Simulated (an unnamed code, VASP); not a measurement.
**MnAlGe in two plane-wave programs**

Wanted: the spread between two codes on one cell, functional and k mesh.

Main program and level: unnamed code; plane waves, with VASP 6.6.1 beside it; single point at PBEsol and single point at PBEsol, DFT+U.

## (1) The structure

Symmetry: P4/nmm, No. 129, tetragonal system. The conventional cell has a = 3.914 Å, b = 3.914 Å, c = 5.933 Å, α = 90.00°, β = 90.00°, γ = 90.00°. Ge has 4 Mn at 2.57 Å and 5 Al at 2.65 to 2.77 Å nearest. Nearest to Mn lie 4 Al at 2.54 Å and 4 Ge at 2.57 Å and 4 Mn at 2.77 Å. Nearest to Al lie 4 Mn at 2.54 Å and 5 Ge at 2.65 to 2.77 Å. Farther neighbours are not listed.

Coordinates:

```cif
data_structure
_symmetry_space_group_name_H-M 'P 1'
_symmetry_Int_Tables_number 1
_cell_length_a 3.9140
_cell_length_b 3.9140
_cell_length_c 5.9330
_cell_angle_alpha 90.000
_cell_angle_beta 90.000
_cell_angle_gamma 90.000
_cell_volume 90.89
loop_
_atom_site_label
_atom_site_type_symbol
_atom_site_fract_x
_atom_site_fract_y
_atom_site_fract_z
_atom_site_occupancy
Ge1 Ge 0.00000 0.50000 0.72000 1
Ge2 Ge 0.50000 0.00000 0.28000 1
Mn3 Mn 0.50000 0.50000 0.00000 1
Mn4 Mn 0.00000 0.00000 0.00000 1
Al5 Al 0.00000 0.50000 0.27300 1
Al6 Al 0.50000 0.00000 0.72700 1
```

## (2) VASP: single point, PBEsol

A single point gives forces, pressure and levels at one fixed geometry, so differences don't come from the geometry; what else differs is listed under the comparison.

Lines of VASP's logs that name or quote its potential files are left out.

INCAR

```
SYSTEM = MnAlGe
PREC = Accurate
ENCUT = 380
EDIFF = 1E-06
NELM = 150
ISMEAR = 1
SIGMA = 0.1
LREAL = .FALSE.
ALGO = Normal
GGA = PS
NBANDS = 40
ISPIN = 2
MAGMOM = 0 0 4 -4 0 0
LMAXMIX = 4
LORBIT = 11
LWAVE = .FALSE.
LCHARG = .FALSE.
KPAR = 2
AMIX = 0.2
BMIX = 1E-04
AMIX_MAG = 0.8
BMIX_MAG = 1E-04
NEDOS = 1200
LASPH = .TRUE.
```

POSCAR

```
MnAlGe
1.0
    3.9140000000      0.0000000000      0.0000000000
    0.0000000000      3.9140000000      0.0000000000
    0.0000000000      0.0000000000      5.9330000000
Ge Mn Al
2 2 2
Direct
    0.0000000000      0.5000000000      0.7200000000
    0.5000000000      0.0000000000      0.2800000000
    0.5000000000      0.5000000000      0.0000000000
    0.0000000000      0.0000000000      0.0000000000
    0.0000000000      0.5000000000      0.2730000000
    0.5000000000      0.0000000000      0.7270000000
```

KPOINTS

```
Automatic mesh
0
Gamma
5 5 3
0 0 0
```

The projector-augmented-wave data sets are Ge_d, Mn_pv and Al (PBE family, release 64).

On the command line:

```bash
mpirun -np 2 vasp_std
```

Numbers of over 12 decimals in the logs are rounded to 6 here.

Output:

```text
[banner, memory and clock lines left out]
running    2 mpi-ranks, on    1 nodes
 distrk:  each k-point on    1 cores,    2 groups
 distr:  one band on    1 cores,    1 groups

 POSCAR found type information on POSCAR GeMnAl
 POSCAR found :  3 types and       6 ions
|                                                                             |
|               ----> ADVICE to this user running VASP <----                  |
|                                                                             |
|     You enforced a specific xc type in the INCAR file but a different       |
|     [... a line on the potential file left out ...]
|     I HOPE YOU KNOW WHAT YOU ARE DOING!                                     |
|                                                                             |

 LDA part: xc-table for (Slater+PW92), standard interpolation
 POSCAR, INCAR and KPOINTS ok, starting setup
 FFT: planning ... GRIDC
 FFT: planning ... GRID_SOFT
 FFT: planning ... GRID
 WAVECAR not read
 entering main loop
       N       E                     dE             d eps       ncg     rms          rms(c)
DAV:   1     0.573913498730E+03    0.57391E+03   -0.25643E+04  2552   0.277E+03
DAV:   2     0.467206562077E+02   -0.52719E+03   -0.50185E+03  1920   0.727E+02
DAV:   3    -0.366850241614E+02   -0.83406E+02   -0.81486E+02  2152   0.190E+02
DAV:   4    -0.407929813484E+02   -0.41080E+01   -0.40960E+01  2272   0.466E+01
DAV:   5    -0.408985507399E+02   -0.10557E+00   -0.10556E+00  2176   0.843E+00    0.235E+01
DAV:   6    -0.399930984378E+02    0.90545E+00   -0.21508E+01  2296   0.311E+01    0.126E+01
DAV:   7    -0.386960316806E+02    0.12971E+01   -0.10756E+01  2232   0.202E+01    0.768E+00
DAV:   8    -0.383733641108E+02    0.32267E+00   -0.11249E+00  2416   0.775E+00    0.296E+00
DAV:   9    -0.383270699160E+02    0.46294E-01   -0.19678E-01  2144   0.265E+00    0.139E+00
DAV:  10    -0.383125581805E+02    0.14512E-01   -0.58790E-02  2192   0.165E+00    0.721E-01
DAV:  11    -0.383117770423E+02    0.78114E-03   -0.12990E-02  2184   0.819E-01    0.366E-01
DAV:  12    -0.383113382511E+02    0.43879E-03   -0.31732E-03  2240   0.470E-01    0.180E-01
DAV:  13    -0.383113797757E+02   -0.41525E-04   -0.62963E-04  2336   0.212E-01    0.891E-02
DAV:  14    -0.383113371227E+02    0.42653E-04   -0.14506E-04  2272   0.990E-02    0.441E-02
DAV:  15    -0.383113303797E+02    0.67430E-05   -0.17323E-05  2200   0.276E-02    0.211E-02
DAV:  16    -0.383113293120E+02    0.10677E-05   -0.99496E-06  2104   0.214E-02    0.691E-03
DAV:  17    -0.383113292368E+02    0.75239E-07   -0.84177E-07  1176   0.701E-03
   1 F= -.38311329E+02 E0= -.38306786E+02  d E =-.136312E-01  mag=    -0.0000
```

OUTCAR, selected parts (step 2):

```text
ion  position               nearest neighbor table
   1  0.000  0.500  0.720-   3 2.57   4 2.57   4 2.57   3 2.57   5 2.65   6 2.77   6 2.77   6 2.77
                             6 2.77
   2  0.500  0.000  0.280-   3 2.57   4 2.57   3 2.57   4 2.57   6 2.65   5 2.77   5 2.77   5 2.77
                             5 2.77
   3  0.500  0.500  0.000-   5 2.54   6 2.54   6 2.54   5 2.54   2 2.57   1 2.57   1 2.57   2 2.57
                             4 2.77   4 2.77   4 2.77   4 2.77
   4  0.000  0.000  0.000-   5 2.54   6 2.54   5 2.54   6 2.54   1 2.57   1 2.57   2 2.57   2 2.57
                             3 2.77   3 2.77   3 2.77   3 2.77
   5  0.000  0.500  0.273-   3 2.54   4 2.54   4 2.54   3 2.54   1 2.65   2 2.77   2 2.77   2 2.77
                             2 2.77
   6  0.500  0.000  0.727-   3 2.54   4 2.54   3 2.54   4 2.54   2 2.65   1 2.77   1 2.77   1 2.77
                             1 2.77

  LATTYP: Found a simple tetragonal cell.
 ALAT       =     3.9140000000
 C/A-ratio  =     1.5158405723

 Subroutine GETGRP returns: Found 16 space group operations
 (whereof  8 operations were pure point group operations)

The static configuration has the point symmetry D_2d.
 The point group associated with its full space group is D_4h.

 Found     12 irreducible k-points:

   k-points           NKPTS =     12   k-points in BZ     NKDIM =     12   number of bands    NBANDS=     40

   dimension x,y,z NGX =    28 NGY =   28 NGZ =   40
   dimension x,y,z NGXF=    56 NGYF=   56 NGZF=   80

   ENCUT  =  380.0 eV  27.93 Ry    5.28 a.u.   6.22  6.22  9.43*2*pi/ulx,y,z

   NELECT =      60.0000    total number of electrons

 k-points in reciprocal lattice and weights: Automatic mesh
   0.00000000  0.00000000  0.00000000       0.013
   0.20000000  0.00000000  0.00000000       0.053
   0.40000000  0.00000000  0.00000000       0.053
   0.20000000  0.20000000  0.00000000       0.053
   0.40000000  0.20000000  0.00000000       0.107
   0.40000000  0.40000000  0.00000000       0.053
   0.00000000  0.00000000  0.33333333       0.027
   0.20000000  0.00000000  0.33333333       0.107
   0.40000000  0.00000000  0.33333333       0.107
   0.20000000  0.20000000  0.33333333       0.107
   0.40000000  0.20000000  0.33333333       0.213
   0.40000000  0.40000000  0.33333333       0.107

 average (electrostatic) potential at core
       1 -70.6563       2 -70.6563       3 -66.2157       4 -66.2157       5 -72.0564
       6 -72.0564

 E-fermi :   8.0188

 spin component 1
 k-point     1 :       0.0000    0.0000    0.0000
  band No.  band energies     occupation
    ...
     26       6.2847      1.00000
     27       6.7323      1.00000
     28       7.5965      1.00000
     29       7.7265      1.00014
     30       7.7265      1.00014
     31       8.4379     -0.00000
     32       8.8189     -0.00000
     33       9.2840     -0.00000
     34      11.3553      0.00000
     35      11.3553      0.00000
    ...

 k-point     2 :       0.2000    0.0000    0.0000
  band No.  band energies     occupation
    ...
     26       6.4084      1.00000
     27       7.0223      1.00000
     28       7.5045      1.00000
     29       7.5535      1.00000
     30       7.8482      1.01829
     31       8.4144     -0.00000
     32       9.0127     -0.00000
     33       9.2381     -0.00000
     34      10.4777      0.00000
     35      11.0195      0.00000
    ...

 k-point     3 :       0.4000    0.0000    0.0000
  band No.  band energies     occupation
    ...
     26       6.3409      1.00000
     27       6.5469      1.00000
     28       6.9330      1.00000
     29       6.9596      1.00000
     30       7.6412      1.00000
     31       8.4448     -0.00000
     32       8.7162     -0.00000
     33       8.9939     -0.00000
     34      10.1594      0.00000
     35      10.9239      0.00000
    ...

 k-point     4 :       0.2000    0.2000    0.0000
  band No.  band energies     occupation
    ...
     26       6.5207      1.00000
     27       6.8498      1.00000
     28       7.4495      1.00000
     29       7.6227      1.00000
     30       7.7627      1.00088
     31       8.5551     -0.00000
     32       9.0706     -0.00000
     33       9.2381     -0.00000
     34       9.3947     -0.00000
     35      10.7388      0.00000
    ...

 k-point     5 :       0.4000    0.2000    0.0000
  band No.  band energies     occupation
    ...
     26       6.2311      1.00000
     27       6.4093      1.00000
     28       6.6195      1.00000
     29       6.9569      1.00000
     30       7.6556      1.00000
     31       8.4028     -0.00000
     32       8.5429     -0.00000
     33       8.9328     -0.00000
     34       9.2640     -0.00000
     35      10.4729      0.00000
    ...

 k-point     6 :       0.4000    0.4000    0.0000
  band No.  band energies     occupation
    ...
     27       6.0158      1.00000
     28       6.2505      1.00000
     29       6.4366      1.00000
     30       7.7434      1.00035
     31       7.9749      0.83484
     32       8.4600     -0.00000
     33       8.5810     -0.00000
     34       9.3550     -0.00000
     35       9.8707     -0.00000
     36      10.1701      0.00000
    ...

  Total       -1.5587209     -1.5587209     -3.4505811      0.0000000      0.0000000      0.0000000
  in kB      -27.4765966    -27.4765966    -60.8256600      0.0000000      0.0000000      0.0000000
  external PRESSURE =     -38.5929511 kB  Pullay stress =       0.0000000 kB

  energy-cutoff  :      380.00
  volume of cell :       90.89
      direct lattice vectors                 reciprocal lattice vectors
     3.914000000  0.000000000  0.000000000     0.255493102  0.000000000  0.000000000
     0.000000000  3.914000000  0.000000000     0.000000000  0.255493102  0.000000000
     0.000000000  0.000000000  5.933000000     0.000000000  0.000000000  0.168548795

 POSITION                                       TOTAL-FORCE (eV/Angst)
 -----------------------------------------------------------------------------------
      0.00000      1.95700      4.27176        -0.000000     -0.000000      0.050108
      1.95700      0.00000      1.66124         0.000000     -0.000000     -0.050108
      1.95700      1.95700      0.00000        -0.000000     -0.000000      0.000000
      0.00000      0.00000      0.00000        -0.000000      0.000000      0.000000
      0.00000      1.95700      1.61971        -0.000000     -0.000000      0.888235
      1.95700      0.00000      4.31329        -0.000000      0.000000     -0.888235
 -----------------------------------------------------------------------------------
    total drift:                               -0.000000      0.000000      0.000000

  FREE ENERGIE OF THE ION-ELECTRON SYSTEM (eV)
  ---------------------------------------------------
  free  energy   TOTEN  =       -38.3113292368 eV

  energy  without entropy=      -38.2976980424  energy(sigma->0) =      -38.30678551

 total charge
# of ion       s       p       d       tot
------------------------------------------
    1        1.118   1.249  10.048  12.415
    2        1.118   1.249  10.048  12.415
    3        0.316   6.318   5.222  11.856
    4        0.316   6.318   5.222  11.856
    5        0.418   0.368   0.000   0.786
    6        0.418   0.368   0.000   0.786
--------------------------------------------------
tot          3.704  15.870  30.540  50.114

 magnetization (x)
# of ion       s       p       d       tot
------------------------------------------
    1        0.000   0.000   0.000   0.000
    2        0.000   0.000   0.000   0.000
    3        0.027   0.037   2.048   2.112
    4       -0.027  -0.037  -2.048  -2.112
    5        0.000   0.000   0.000   0.000
    6        0.000   0.000   0.000   0.000
--------------------------------------------------
tot          0.000   0.000   0.000   0.000

[... 1 further part left out ...]
```

The k-mesh is coarse for a metal. The PAW data sets were made with PBE, which is usual practice but a small mismatch for other functionals.

(Continued in part 2 of 3.)

[Lines on the potential files, build, host, timing and source positions are cut from VASP's logs without a mark.]

[Logs are printed without paths, hosts, clocks, repeated set-up lines and the standing remarks that a program may print on its own settings, such as how far it seeks lower states.]

[Hosts, paths, dates, database ids (printed as entryN), source tags and the programs' standing remarks are cut or masked in the printed files.]
